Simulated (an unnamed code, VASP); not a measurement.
## Cross-check of CdCl2 between VASP and the unnamed code

Wanted: the spread between two codes on one cell, functional and k mesh. The cell is taken from a series of VASP runs on this material, whose earlier steps may have relaxed, scaled or displaced it; both programs get it as it stands.

Main program and level: unnamed code; plane waves, with VASP 6.6.1 beside it; band structure at HSE06.

## 1. Set-up

Symmetry: R-3m, No. 166, trigonal system. Conventional cell: a = 3.850 Å, b = 3.850 Å, c = 17.460 Å, α = 90.00°, β = 90.00°, γ = 120.00°. Nearest to Cd lie 6 Cl at 2.63 Å. Cl has 3 Cd at 2.63 Å nearest. Farther neighbours and most contacts between anions are not listed.

## 2. The unnamed code: band structure, HSE06

The unnamed code runs on its default PAW (the set named soft_2) files.

Levels along a path test the potential and the projectors away from the mesh points.

Contents of input.yaml:

```yaml
crystal:
  lattice:
    - [1.925000042, 1.111399293, 5.82]
    - [-1.925000042, 1.111399293, 5.82]
    - [0.0, -2.222798585, 5.82]
  atoms:
    - { symbol: Cd, position: [0.0, 0.0, 0.0] }
    - { symbol: Cl, position: [0.2525217022, 0.2525217022, 0.2525217022] }
    - { symbol: Cl, position: [0.7474782978, 0.7474782978, 0.7474782978] }
hamiltonian:
  xc: { exchange: pbe, correlation: pbe, exx: { coeff: 0.25, omega: 0.2 } }
  pseudopotentials: { kind: paw }
kpoints:
  mp_grid: { grid: [4, 4, 4] }
  band_path:
    path:
      - [0.0, 0.0, 0.0]
      - [0.42857, 0.0, 0.0]
      - [0.5, 0.10913, -0.10913]
      - [0.67658, 0.5, 0.32342]
      - [0.42857, 0.42857, 0.42857]
      - [0.0, 0.0, 0.0]
      - [0.29613, 0.0, -0.29613]
      - [0.54415, 0.45585, 0.0]
      - [0.5, 0.5, 0.0]
      - [0.56622, 0.56622, 0.08185]
      - [0.61037, 0.61037, 0.27927]
      - [0.5, 0.0, 0.0]
      - [0.80902, 0.34549, 0.34549]
    npoints: 1
scf:
  occupations: { method: gaussian, width: 0.02 }
  n_extra_bands: 7
output:
  forces: true
  stress: true
  eigenvalues: true
```

Run with:

```bash
> dft run input.yaml --threads 4 --pin off --max-ram 9216MiB --backend cpu --events-out ev --progress --plain --runs-dir out
```

Numbers of over 12 decimals in the logs are rounded to 6 here.

The program printed:

```text
Warning: output.stress: scf.convergence.dr2_threshold = 1e-7 eV (the SCF's general default) is looser than the 3e-10 eV advised for a printed stress (1e-10 eV for each atom of the cell: 3). What an SCF threshold leaves in a stress goes as its square root, and in the free energy as the threshold itself, and one threshold admits the most on a small cell: [figures from the program's tests cut] Set scf.convergence.dr2_threshold to 3e-10 eV or tighter. The threshold is an SCF's pass mark: one that does not reach it within its budget of iterations ends unconverged, or closes short of it on a stop that the run arms, and scf.convergence.dr2_threshold's page says what that costs each kind of run
Warning: output.stress: scf.exx.energy_threshold = 1e-6 eV is looser than the 3e-8 eV advised for a stress under a hybrid functional (1e-8 eV for each atom of the cell: 3). Every SCF of the exchange loop can meet its threshold on dr2 while the loop round them stops early: no threshold on dr2 bounds what that leaves in the stress. Set scf.exx.energy_threshold to 3e-8 eV or tighter. The threshold is the loop's pass mark: a loop that does not reach it within its budget of cycles ends unconverged, and scf.exx.energy_threshold's page has the law
basis.fft_grid_basis auto: the FFT boxes are laid along the combinations [[1, 0, -1], [0, 1, -1], [0, 0, 1]] of the cell's own vectors, 3.850, 3.850 and 6.230 Å long. The dense box has 27×27×45 points. Along the cell's own vectors, as sized, it would have 45×45×45, 2.78 times as many. Of the 12 symmetry operations that the crystal satisfies within crystal.symmetry.tolerance (time reversal apart; of a slab, those that [...]
scf.n_extra_bands = 7 over 17 filled bands (N_el = 34.0): the run solves 24 bands
Engine: dft, aarch64-unknown-linux-gnu
Pseudopotentials: kind: paw
Pseudopotential: Cd, paw, valence charge 20, recommended cutoff 420 eV (normal), Cd.paw
Pseudopotential: Cl, paw, valence charge 7, recommended cutoff 420 eV (normal), Cl.paw
Functional definition: unnamed
  parameter a_1 = 0.25
  parameter omega_1 = 0.2/angstrom
  exchange = pbe_x + (-a_1)*pbe_x_sr(omega_1) + a_1*exact_x_sr(omega_1)
  correlation = pbe_c
Crystal: 3 atoms, lattice volume = 74.709 Å³
Basis set: ecut = 420 eV, 1465 PW (Γ), FFT grids on a1−a3, a2−a3, a3, exchange–correlation on 54×54×90 points (8 copies of the dense FFT grid, shifted against one another)
Bands: 24, of which v1, the nominal top of the filled ones, is band 17 counted from 1 (16 counted from 0)
Symmetry: 12 space group operations
Space group: R-3m (ITA 166), of the structure as read, at distance tolerance 4.2e-5 Å
k-points: 13 of 64
Non-local potential: Cd, projectors of the file, l = 0: 3, l = 1: 2, l = 2: 2, l = 3: 1
Non-local potential: Cl, projectors of the file, l = 0: 2, l = 1: 2, l = 2: 2
PAW form: soft (Blöchl's): semilocal exchange-correlation on the pseudo side does not see the compensation charge
PAW frozen core: Cd, regenerated for the run's functional, and the local potential with it (the file was generated under x = pbe(κ = 0.804, μ = 0.219515), c = pbe(β = 0.066725))
PAW frozen core: Cl, regenerated for the run's functional, and the local potential with it (the file was generated under x = pbe(κ = 0.804, μ = 0.219515), c = pbe(β = 0.066725))
PAW one-centre angular grid: Cd, 590 points (default); XC on 64 Gauss nodes
PAW one-centre angular grid: Cl, 110 points (default); XC on 64 Gauss nodes
Initial density: superposition of atomic densities (neutral atoms: chi_scale 0, normalization atom), corrected by the library's trained network
Initial wavefunctions: pseudopotential atomic-orbital guess
Functional: x = pbe(κ = 0.804, μ = 0.219515), c = pbe(β = 0.066725), warm-up for x = pbe(κ = 0.804, μ = 0.219515) + 0.25 (exact − pbe) at short range (hse, ω = 0.2 Å⁻¹), c = pbe(β = 0.066725)
SCF iter   1: F=—  HF=-10416.704922 eV  |F-HF|=—  |Δ(HF+E_count)|=         —  Δρ=9.49e-4  dr2=4.30e-4  ethr=1.77e-3  ⟨swp⟩=2.0  Hψ=2142  notcnv=0
preconditioner: auto → none  [insulator: Δε(μ)=3.536 eV  Ē_g=14.154 eV  σ=0.020 eV  W_gap=1.00  n_scr=22 (ndim 8)  ℏωp=21.9 eV  f_vac=0.137  D(μ)=0.00/eV (n_scr^D=0)]
iter 2 solved again at ethr=4.11e-8 eV; its pass at ethr=1.26e-6 eV (dr2=1.40e-5 eV) is discarded
SCF iter   2: F=-10416.704754 eV  HF=-10416.704736 eV  |F-HF|=1.83e-5  |Δ(HF+E_count)|=   1.86e-4  Δρ=2.22e-4  dr2=1.40e-5  ethr=4.11e-8  ⟨swp⟩=2.2  Hψ=1409  notcnv=0  defer=2
SCF 1 stopped early in 2 iterations: F = -10416.704754 eV  dr2 = 1.40e-5
  greatest PAW one-centre occupation: 1.000 electrons in one spin orbital (limit 2), on the Cd atom at site 0 (counted from 0), in its partial waves of l = 0
Initial density: handed on by an earlier stage of this run
Initial wavefunctions: those handed on with the density
Functional: x = pbe(κ = 0.804, μ = 0.219515) + 0.25 (exact − pbe) at short range (hse, ω = 0.2 Å⁻¹), c = pbe(β = 0.066725)
Exchange kernel: α = 0.2500, screened, ω = 0.2000 Å⁻¹, Wigner–Seitz truncation, v(0) = 1110.6806 eV·Å³, q-mesh 4×4×4, nearest image of the exchange supercell L = 15.40 Å, pair-density grid 24×24×40, without the augmentation charges, whose exchange is taken in its separable form by FFT convolution over the k-point mesh (the finest that the files' search goes to), smooth part of the exact exchange by density-matrix convolution
Frozen-core exchange: fock
SCF iter   1: F=—  HF=-10421.951426 eV  |F-HF|=—  |Δ(HF+E_count)|=         —  Δρ=5.91e-3  dr2=1.91e-2  ethr=4.12e-7  ⟨swp⟩=8.3  Hψ=1570  notcnv=0
preconditioner: auto → none  [insulator: Δε(μ)=4.940 eV  Ē_g=16.293 eV  σ=0.020 eV  W_gap=1.00  n_scr=22 (ndim 8)  ℏωp=21.9 eV  f_vac=0.137  D(μ)=0.00/eV (n_scr^D=0)]
SCF iter   2: F=—  HF=-10421.946632 eV  |F-HF|=—  |Δ(HF+E_count)|=   4.79e-3  Δρ=2.29e-3  dr2=2.77e-3  ethr=4.12e-7  ⟨swp⟩=4.0  Hψ=992  notcnv=0
SCF iter   3: F=—  HF=-10421.955230 eV  |F-HF|=—  |Δ(HF+E_count)|=   8.60e-3  Δρ=1.33e-3  dr2=9.56e-4  ethr=4.12e-7  ⟨swp⟩=4.2  Hψ=984  notcnv=0
SCF iter   4: F=—  HF=-10421.955013 eV  |F-HF|=—  |Δ(HF+E_count)|=   2.17e-4  Δρ=2.44e-4  dr2=3.84e-5  ethr=4.12e-7  ⟨swp⟩=3.0  Hψ=749  notcnv=0
SCF iter   5: F=—  HF=-10421.955125 eV  |F-HF|=—  |Δ(HF+E_count)|=   1.13e-4  Δρ=1.12e-4  dr2=1.02e-5  ethr=7.12e-8  ⟨swp⟩=3.1  Hψ=711  notcnv=0  defer=1
SCF iter   6: F=-10421.955123 eV  HF=-10421.955123 eV  |F-HF|=2.64e-7  |Δ(HF+E_count)|=   2.35e-6  Δρ=2.48e-5  dr2=1.18e-6  ethr=2.79e-8  ⟨swp⟩=3.0  Hψ=607  notcnv=0
SCF 2 stopped early in 6 iterations: F = -10421.955123 eV  dr2 = 1.18e-6
  Residual-converged pass: ⟨swp⟩=3.2  Hψ=738  notcnv=0  max |occ|·‖R‖ = 6.6e-6 eV (tolerance 6.7e-6 eV)  dr2=1.16e-6  dr2_onsite=1.77e-8  max |Δocc| = 0.0e0
  greatest PAW one-centre occupation: 1.001 electrons in one spin orbital (limit 2), on the Cd atom at site 0 (counted from 0), in its partial waves of l = 1
hybrid outer 1: dexx = +1.019e-2 eV, tail = 2.86e-5 eV
Exchange kernel: α = 0.2500, screened, ω = 0.2000 Å⁻¹, Wigner–Seitz truncation, v(0) = 1110.6806 eV·Å³, q-mesh 4×4×4, nearest image of the exchange supercell L = 15.40 Å, pair-density grid 24×24×40, without the augmentation charges, whose exchange is taken in its separable form by FFT convolution over the k-point mesh (the finest that the files' search goes to), smooth part of the exact exchange by density-matrix convolution
Frozen-core exchange: fock
SCF iter   1: F=—  HF=-10421.955144 eV  |F-HF|=—  |Δ(HF+E_count)|=         —  Δρ=4.10e-5  dr2=2.88e-7  ethr=4.21e-7  ⟨swp⟩=4.9  Hψ=786  notcnv=0
preconditioner: auto → none  [insulator: Δε(μ)=4.972 eV  Ē_g=16.281 eV  σ=0.020 eV  W_gap=1.00  n_scr=22 (ndim 8)  ℏωp=21.9 eV  f_vac=0.141  D(μ)=0.00/eV (n_scr^D=0)]
SCF iter   2: F=—  HF=-10421.955144 eV  |F-HF|=—  |Δ(HF+E_count)|=   9.04e-9  Δρ=1.60e-5  dr2=7.85e-8  ethr=7.99e-10  ⟨swp⟩=3.9  Hψ=771  notcnv=0
SCF iter   3: F=—  HF=-10421.955144 eV  |F-HF|=—  |Δ(HF+E_count)|=   5.03e-9  Δρ=4.28e-6  dr2=2.45e-8  ethr=1.83e-10  ⟨swp⟩=3.1  Hψ=636  notcnv=0
SCF iter   4: F=—  HF=-10421.955144 eV  |F-HF|=—  |Δ(HF+E_count)|=   9.95e-8  Δρ=3.26e-6  dr2=9.12e-9  ethr=3.25e-11  ⟨swp⟩=3.7  Hψ=817  notcnv=0  defer=2
SCF iter   5: F=-10421.955144 eV  HF=-10421.955144 eV  |F-HF|=1.09e-10  |Δ(HF+E_count)|=   3.17e-9  Δρ=7.99e-7  dr2=3.20e-10  ethr=2.54e-11  ⟨swp⟩=3.1  Hψ=647  notcnv=0  defer=1
SCF 3 converged in 5 iterations: F = -10421.955144 eV  dr2 = 3.20e-10
  Residual-converged pass: ⟨swp⟩=3.0  Hψ=629  notcnv=0  max |occ|·‖R‖ = 5.4e-7 eV (tolerance 5.4e-7 eV)  dr2=3.17e-10  dr2_onsite=2.85e-11  max |Δocc| = 0.0e0
hybrid outer 2: dexx = +2.397e-7 eV, tail = 2.26e-8 eV, Δε = 2.58e-3 eV (about 8.58e-5 eV left of the loop's levels), ΔF = 1.62e-4 eV/Å (tail 2.09e-4)
NSCF: frozen V_eff on 13 k-points
hybrid SCF converged: 2 outer / 11 inner (+2 warm-up), last move |dexx| = 2.40e-7 eV, tail = 2.26e-8 eV
Stability not checked: this state was not tested for a lower state beside it, because the functional holds exact exchange (a hybrid, or Hartree-Fock), whose exchange loop this test does not read (fock_operator; see scf.lower_state_search)
Free energy (F): -10421.955144 eV
Frozen-core exchange: fock
Harris-Foulkes:  -10421.955144 eV  (|F-HF|=1.09e-10)
Internal energy: -10421.955144 eV  (E = F + TS)
E sigma→0 (E₀):  -10421.955144 eV
Fermi energy:    5.423244 eV
--- Per-component energies (eV) ---
  E_band       = -646.398039
  E_kinetic    = 827.840724
  E_local      = -5041.660947  (includes V_loc(G=0)·N_el)
  E_nonlocal   = 93.172968
  E_hartree    = 2279.481858
  E_xc         = -311.950639
  E_vxc        = -368.760888  (∫ρ·V_xc dr)
  E_exx        = -119.555049  (= α·E_x^exact, valence–valence)
  E_paw        = -5368.774979  (= ΣΔE_a)
  E_vpaw       = -476.845722  (= ΣTr[D̂ρ^β])
  E_aug_tail   = 0.000193  (compensation charges beyond the density's cutoff)
  E_ewald      = -2779.684777
  E_core_change = -0.824497  (= ΣΔE_core)
  E_smearing   = -0.000000  (= −TS)
  E_closure    = 0.000001  (closes the sum)
  Σ components = -10421.955144   (vs F -10421.955144, Δ=-1.82e-12)
--- Forces (eV/Å), atoms counted from 1 ---
  atom   1  Cd     0.00000000    -0.00000000     0.00000000
  atom   2  Cl     0.00000000    -0.00000000    -0.03473949
  atom   3  Cl    -0.00000000     0.00000000     0.03473949
  max |Σ_I F_I| component: 1.77e-30 eV/Å
--- Stress (GPa, compression-positive) ---
        1.480699       0.000000       0.000000
        0.000000       1.480699       0.000000
        0.000000       0.000000       1.556971
  P = ⅓ Tr σ = 1.5061 GPa (15.061 kbar)
--- Band table (eV; the first three rows and the last of 13) ---
  k-point 0: bands = [... 13 lower, 2.2544, 2.7207, 2.7207, 2.7393, 7.9093, 10.4563, 13.4921, 13.4921, ... 3 higher]
  k-point 1: bands = [... 13 lower, 1.6287, 1.8014, 2.6547, 2.6574, 9.3542, 11.6400, 12.7388, 14.3588, ... 3 higher]
  k-point 2: bands = [... 13 lower, 1.3148, 1.3486, 2.2594, 2.6122, 9.5571, 11.7962, 13.9257, 14.2875, ... 3 higher]
  k-point 12: bands = [... 13 lower, 2.1285, 2.1285, 2.8371, 2.8371, 9.0395, 10.5387, 13.8184, 13.8184, ... 3 higher]
```

Wall time 39 s (4 threads of Arm Neoverse V1, shared host); peak memory 1.1 GiB; 2.4 min of CPU time.

(Continued in part 2 of 2.)

[Lines on the potential files, build, host, timing and source positions are cut from VASP's logs without a mark.]

[Logs are printed without paths, hosts, clocks, repeated set-up lines and the standing remarks that a program may print on its own settings, such as how far it seeks lower states.]

[Hosts, paths, dates, database ids (printed as entryN), source tags and the programs' standing remarks are cut or masked in the printed files.]
